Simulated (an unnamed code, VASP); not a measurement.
**Cross-check of HfO2 between VASP and the unnamed code**

One calculation is typed for both programs; each brings its own data sets. How far apart do they land? The cell is taken from a series of runs on this material, whose earlier steps may have relaxed, scaled, displaced or heated it; both programs get it as it stands.

Method: plane waves, with VASP 6.6.1 beside it; PBEsol, in the unnamed code.

**1. Starting point**

The structure is tetragonal, space group I4/mmm (No. 139). The conventional cell has a = 3.531 Å, b = 3.531 Å, c = 5.064 Å, α = 90.00°, β = 90.00°, γ = 90.00°. Nearest to O lie 4 Hf at 2.17 Å. Nearest to Hf lie 8 O at 2.17 Å. Farther neighbours and most contacts between anions are not listed.

Coordinates:

```cif
data_structure
_symmetry_space_group_name_H-M 'I4/mmm'
_symmetry_Int_Tables_number 139
_cell_length_a 3.5313
_cell_length_b 3.5313
_cell_length_c 5.0643
_cell_angle_alpha 90.000
_cell_angle_beta 90.000
_cell_angle_gamma 90.000
_cell_volume 63.15
loop_
_atom_site_label
_atom_site_type_symbol
_atom_site_symmetry_multiplicity
_atom_site_Wyckoff_symbol
_atom_site_fract_x
_atom_site_fract_y
_atom_site_fract_z
_atom_site_occupancy
O1 O 4 d 0.00000 0.50000 0.25000 1
Hf1 Hf 2 a 0.00000 0.00000 0.00000 1
```

**2. VASP: zone-centre phonons, PBEsol**

Second derivatives magnify differences that forces hide, and they need a tight electronic threshold.

Lines of VASP's logs that name or quote its potential files are left out.

INCAR reads:

```
SYSTEM = HfO2
PREC = Accurate
ENCUT = 600
EDIFF = 1E-08
NELM = 120
ISMEAR = 0
SIGMA = 0.01
LREAL = .FALSE.
ALGO = Normal
GGA = PS
NBANDS = 17
LASPH = .TRUE.
LORBIT = 11
LWAVE = .FALSE.
LCHARG = .FALSE.
ISIF = 2
IBRION = 8
LEPSILON = .TRUE.
GGA_COMPAT = .FALSE.
EFERMI = MIDGAP
KPAR = 2
```

POSCAR reads:

```
HfO2
1.0
    0.0000000000      2.4970319086      2.5321294692
    2.4970319086      0.0000000000      2.5321294692
    2.4970319086      2.4970319086      0.0000000000
O Hf
2 1
Direct
    0.2500000000      0.2500000000      0.2500000000
    0.7500000000      0.7500000000      0.7500000000
    0.0000000000      0.0000000000      0.0000000000
```

KPOINTS reads:

```
Automatic mesh
0
Gamma
8 8 8
0 0 0
```

Potentials, in the order of the species: O and Hf_pv (PBE family, release 64).

Started as:

```bash
$ mpirun -np 2 vasp_std
```

Numbers of over 12 decimals in the logs are rounded to 6 here.

What it wrote:

```text
[banner, memory and clock lines left out]
running    2 mpi-ranks, on    1 nodes
 distrk:  each k-point on    1 cores,    2 groups
 distr:  one band on    1 cores,    1 groups

 POSCAR found type information on POSCAR O Hf
 POSCAR found :  2 types and       3 ions
|                                                                             |
|               ----> ADVICE to this user running VASP <----                  |
|                                                                             |
|     You enforced a specific xc type in the INCAR file but a different       |
|     [... a line on the potential file left out ...]
|     I HOPE YOU KNOW WHAT YOU ARE DOING!                                     |
|                                                                             |

 LDA part: xc-table for (Slater+PW92), standard interpolation
 POSCAR, INCAR and KPOINTS ok, starting setup
 FFT: planning ... GRIDC
 FFT: planning ... GRID_SOFT
 FFT: planning ... GRID
 WAVECAR not read
 entering main loop
       N       E                     dE             d eps       ncg     rms          rms(c)
DAV:   1     0.977212868994E+02    0.97721E+02   -0.13856E+04  2006   0.143E+03
DAV:   2    -0.329452335235E+02   -0.13067E+03   -0.12751E+03  2623   0.313E+02
DAV:   3    -0.368224391319E+02   -0.38772E+01   -0.38680E+01  2372   0.487E+01
DAV:   4    -0.368440007994E+02   -0.21562E-01   -0.21558E-01  2570   0.391E+00
DAV:   5    -0.368441459984E+02   -0.14520E-03   -0.14520E-03  2416   0.294E-01    0.525E+01
DAV:   6    -0.317984846544E+02    0.50457E+01   -0.20295E+01  2063   0.325E+01    0.443E+01
DAV:   7    -0.316802716391E+02    0.11821E+00   -0.66590E-01  2308   0.706E+00    0.292E+01
DAV:   8    -0.316503354926E+02    0.29936E-01   -0.20466E-01  2071   0.439E+00    0.757E+00
DAV:   9    -0.316356182351E+02    0.14717E-01   -0.44804E-02  2086   0.186E+00    0.244E+00
DAV:  10    -0.316354840515E+02    0.13418E-03   -0.29130E-03  2385   0.425E-01    0.111E-01
DAV:  11    -0.316354781560E+02    0.58955E-05   -0.14944E-04  2358   0.104E-01    0.146E-01
DAV:  12    -0.316354818143E+02   -0.36582E-05   -0.22498E-05  2212   0.350E-02    0.315E-02
DAV:  13    -0.316354822506E+02   -0.43637E-06   -0.73294E-07  2534   0.737E-03    0.762E-03
DAV:  14    -0.316354823178E+02   -0.67159E-07   -0.40985E-08  2255   0.163E-03    0.304E-04
DAV:  15    -0.316354823163E+02    0.14770E-08   -0.62282E-09  1450   0.600E-04
   1 F= -.31635482E+02 E0= -.31635482E+02  d E =0.000000E+00
 Linear response reoptimize wavefunctions to high precision
DAV:   1    -0.316354823150E+02    0.12928E-08   -0.45648E-10  1453   0.180E-04
DAV:   2    -0.316354823151E+02   -0.30923E-10   -0.22194E-11  1060   0.422E-05
 Linear response G [H, r] |phi>, progress :
  Direction:   1
       N       E                     dE             d eps       ncg     rms
RMM:   1    -0.914723037770E+02   -0.91472E+02    0.71902E+02  2935   0.189E+02
RMM:   2    -0.900173542461E+02    0.14549E+01   -0.18670E+01  3220   0.293E+01
RMM:   3    -0.900480565796E+02   -0.30702E-01   -0.89547E-01  3990   0.396E+00
RMM:   4    -0.900549349251E+02   -0.68783E-02   -0.61233E-02  4101   0.873E-01
RMM:   5    -0.900556805354E+02   -0.74561E-03   -0.45598E-03  4169   0.200E-01
RMM:   6    -0.900557187057E+02   -0.38170E-04   -0.37623E-04  4122   0.480E-02
RMM:   7    -0.900557204570E+02   -0.17513E-05   -0.16380E-05  4147   0.123E-02
RMM:   8    -0.900557202552E+02    0.20182E-06    0.15407E-04  3775   0.341E-03
RMM:   9    -0.900557197414E+02    0.51374E-06    0.15786E-04  3518   0.141E-03
RMM:  10    -0.900557197569E+02   -0.15474E-07    0.78220E-05  3312   0.800E-04
RMM:  11    -0.900557204106E+02   -0.65372E-06    0.20157E-04  2887   0.634E-04
RMM:  12    -0.900557202509E+02    0.15974E-06    0.24352E-04  2577   0.580E-04
RMM:  13    -0.900557203780E+02   -0.12712E-06    0.39199E-04  2452   0.562E-04
RMM:  14    -0.900557206799E+02   -0.30187E-06    0.31410E-04  2349   0.554E-04
RMM:  15    -0.900557205405E+02    0.13932E-06    0.27171E-04  2311   0.553E-04
 Linear response G [H, r] |phi>, progress :
  Direction:   2
       N       E                     dE             d eps       ncg     rms
RMM:   1    -0.884248718401E+02   -0.88425E+02    0.69781E+02  2976   0.186E+02
RMM:   2    -0.883581655168E+02    0.66706E-01   -0.17053E+01  3212   0.281E+01
RMM:   3    -0.883803224782E+02   -0.22157E-01   -0.76992E-01  3979   0.379E+00
RMM:   4    -0.883843076369E+02   -0.39852E-02   -0.49867E-02  4052   0.817E-01
RMM:   5    -0.883847951505E+02   -0.48751E-03   -0.50794E-03  4155   0.204E-01
RMM:   6    -0.883848326185E+02   -0.37468E-04   -0.42092E-04  4094   0.477E-02
RMM:   7    -0.883848341839E+02   -0.15654E-05   -0.48432E-05  4106   0.122E-02
RMM:   8    -0.883848345692E+02   -0.38523E-06    0.46479E-05  3725   0.343E-03
[...]
RMM:   9    -0.395295770430E+00   -0.75820E-05   -0.55862E-09  5722   0.734E-04    0.197E-04
RMM:  10    -0.395296344508E+00   -0.57408E-06    0.81747E-08  5392   0.194E-04    0.886E-05
RMM:  11    -0.395296667050E+00   -0.32254E-06    0.44794E-08  4071   0.772E-05    0.287E-05
RMM:  12    -0.395296667032E+00    0.17926E-10   -0.29022E-09  2547   0.492E-05    0.143E-05
 change of polarisation eV/A/(eV/A) component  1 :     0.747     0.006    -0.005
[...]
Linear response progress:
  Degree of freedom:   1/  4
       N       E                     dE             d eps       ncg     rms          rms(c)
RMM:   1    -0.374389327591E+00   -0.37439E+00    0.23241E-01 11058   0.378E+00
RMM:   2    -0.362949668549E+00    0.11440E-01   -0.10897E-02  7895   0.690E-01    0.717E-01
RMM:   3    -0.364324769555E+00   -0.13751E-02   -0.85197E-04  7537   0.182E-01    0.434E-01
RMM:   4    -0.366548446496E+00   -0.22237E-02   -0.71179E-04  7555   0.177E-01    0.459E-02
RMM:   5    -0.366297402184E+00    0.25104E-03   -0.34489E-05  8566   0.347E-02    0.284E-02
RMM:   6    -0.366261492818E+00    0.35909E-04   -0.15780E-06  9228   0.632E-03    0.259E-02
RMM:   7    -0.366257435393E+00    0.40574E-05   -0.99615E-08  9104   0.167E-03    0.124E-02
RMM:   8    -0.366255870583E+00    0.15648E-05   -0.73271E-08  8856   0.238E-03    0.670E-03
RMM:   9    -0.366258409566E+00   -0.25390E-05   -0.58075E-09  9102   0.371E-04    0.215E-03
RMM:  10    -0.366258815253E+00   -0.40569E-06   -0.62064E-09  9753   0.109E-04    0.500E-04
RMM:  11    -0.366258597702E+00    0.21755E-06    0.13112E-08  9880   0.510E-05    0.525E-04
RMM:  12    -0.366258593691E+00    0.40108E-08   -0.45050E-09 10099   0.273E-05    0.549E-05
 first order change of Fermi-energy  -0.13917E-03
 force on displaced ion       1 direction 1 : -12.107   0.000  -0.000
 Born effective charge ion    1 direction 1 :  -2.748   0.000   0.000
 Linear response progress:
  Degree of freedom:   2/  4
       N       E                     dE             d eps       ncg     rms          rms(c)
RMM:   1    -0.374452875788E+00   -0.37445E+00    0.23374E-01  6906   0.378E+00
RMM:   2    -0.362889914278E+00    0.11563E-01   -0.11168E-02  5014   0.694E-01    0.733E-01
RMM:   3    -0.364245717160E+00   -0.13558E-02   -0.88311E-04  4743   0.185E-01    0.442E-01
RMM:   4    -0.366469475478E+00   -0.22238E-02   -0.74097E-04  4774   0.180E-01    0.469E-02
RMM:   5    -0.366213471303E+00    0.25600E-03   -0.35194E-05  5397   0.353E-02    0.278E-02
RMM:   6    -0.366177138438E+00    0.36333E-04   -0.15654E-06  5787   0.628E-03    0.253E-02
RMM:   7    -0.366171599259E+00    0.55392E-05   -0.96681E-08  5697   0.165E-03    0.131E-02
RMM:   8    -0.366168722192E+00    0.28771E-05   -0.75488E-08  5543   0.238E-03    0.670E-03
RMM:   9    -0.366171268518E+00   -0.25463E-05   -0.75876E-09  5659   0.369E-04    0.228E-03
RMM:  10    -0.366171762353E+00   -0.49383E-06   -0.62902E-09  5996   0.113E-04    0.513E-04
RMM:  11    -0.366171569842E+00    0.19251E-06    0.52045E-08  6146   0.558E-05    0.573E-04
RMM:  12    -0.366171548659E+00    0.21183E-07    0.41957E-08  6259   0.308E-05    0.663E-05
RMM:  13    -0.366171549165E+00   -0.50662E-09    0.19620E-08  5856   0.214E-05    0.162E-05
 first order change of Fermi-energy   0.17718E-03
 force on displaced ion       1 direction 3 :  -0.000  -0.000 -11.238
 Born effective charge ion    1 direction 3 :   0.000   0.000  -2.797
 Linear response progress:
  Degree of freedom:   3/  4
       N       E                     dE             d eps       ncg     rms          rms(c)
RMM:   1    -0.233035685603E+00   -0.23304E+00    0.22071E+00  3976   0.966E+00
RMM:   2    -0.225617230189E+00    0.74185E-02   -0.28650E-02  4875   0.115E+00    0.826E-01
RMM:   3    -0.224763508123E+00    0.85372E-03   -0.99836E-04  5868   0.157E-01    0.435E-01
RMM:   4    -0.224080553295E+00    0.68295E-03   -0.11602E-04  6317   0.666E-02    0.195E-01
RMM:   5    -0.223694106294E+00    0.38645E-03   -0.21281E-05  6362   0.336E-02    0.192E-02
RMM:   6    -0.223707131434E+00   -0.13025E-04   -0.28779E-06  6578   0.980E-03    0.160E-02
RMM:   7    -0.223710217110E+00   -0.30857E-05   -0.48889E-07  7077   0.239E-03    0.113E-02
RMM:   8    -0.223705980473E+00    0.42366E-05   -0.53420E-06  6183   0.117E-03    0.797E-04
RMM:   9    -0.223705524500E+00    0.45597E-06   -0.40466E-06  7319   0.403E-04    0.299E-04
RMM:  10    -0.223705950074E+00   -0.42557E-06   -0.27594E-06  6713   0.163E-04    0.480E-05
RMM:  11    -0.223705991449E+00   -0.41375E-07   -0.12553E-06  7137   0.748E-05    0.785E-05
RMM:  12    -0.223706006723E+00   -0.15274E-07   -0.72873E-07  7226   0.431E-05    0.303E-05
RMM:  13    -0.223706020483E+00   -0.13760E-07   -0.32889E-07  6716   0.305E-05    0.256E-05
RMM:  14    -0.223706023193E+00   -0.27095E-08   -0.16842E-07  5452   0.245E-05    0.932E-06
RMM:  15    -0.223706024439E+00   -0.12469E-08   -0.65275E-08  4813   0.220E-05    0.827E-07
 first order change of Fermi-energy   0.17891E-03
 force on displaced ion       3 direction 1 :  -6.217   0.000   0.000
 Born effective charge ion    3 direction 1 :   5.496   0.000   0.000
 Linear response progress:
  Degree of freedom:   4/  4
       N       E                     dE             d eps       ncg     rms          rms(c)
RMM:   1    -0.232951458514E+00   -0.23295E+00    0.22232E+00  2514   0.964E+00
RMM:   2    -0.225437781868E+00    0.75137E-02   -0.28741E-02  3022   0.115E+00    0.849E-01
RMM:   3    -0.224571720460E+00    0.86606E-03   -0.10081E-03  3593   0.158E-01    0.451E-01
RMM:   4    -0.223875885900E+00    0.69583E-03   -0.12114E-04  3846   0.682E-02    0.199E-01
RMM:   5    -0.223495765864E+00    0.38012E-03   -0.21230E-05  3908   0.332E-02    0.196E-02
RMM:   6    -0.223510211874E+00   -0.14446E-04   -0.30793E-06  3997   0.981E-03    0.158E-02
RMM:   7    -0.223513148327E+00   -0.29365E-05   -0.70035E-07  4332   0.240E-03    0.113E-02
RMM:   8    -0.223509168029E+00    0.39803E-05   -0.42904E-06  3795   0.113E-03    0.513E-04
RMM:   9    -0.223508700023E+00    0.46801E-06   -0.48001E-06  4453   0.391E-04    0.248E-04
RMM:  10    -0.223509053905E+00   -0.35388E-06   -0.28724E-06  4073   0.154E-04    0.413E-05
RMM:  11    -0.223509113647E+00   -0.59742E-07   -0.13418E-06  4327   0.711E-05    0.701E-05
RMM:  12    -0.223509133747E+00   -0.20100E-07   -0.72591E-07  4316   0.412E-05    0.252E-05
RMM:  13    -0.223509145218E+00   -0.11471E-07   -0.37312E-07  4012   0.285E-05    0.364E-05
RMM:  14    -0.223509149187E+00   -0.39693E-08   -0.19325E-07  3261   0.226E-05    0.933E-06
RMM:  15    -0.223509150718E+00   -0.15314E-08   -0.10478E-07  2880   0.200E-05    0.647E-07
RMM:  16    -0.223509151318E+00   -0.59938E-09   -0.63089E-08  2643   0.187E-05    0.533E-07
 first order change of Fermi-energy  -0.22297E-03
 force on displaced ion       3 direction 3 :   0.000   0.000  -6.088
 Born effective charge ion    3 direction 3 :   0.000   0.000   5.595
 Born effective charges drift removed
 Linear response finished
```

(Continued in part 2 of 2.)

[Lines on the potential files, build, host, timing and source positions are cut from VASP's logs without a mark.]

[Logs are printed without paths, hosts, clocks, repeated set-up lines and the standing remarks that a program may print on its own settings, such as how far it seeks lower states.]

[Hosts, paths, dates, database ids (printed as entryN), source tags and the programs' standing remarks are cut or masked in the printed files.]

[VASP runs that did not converge can be left out without a line of their own.]
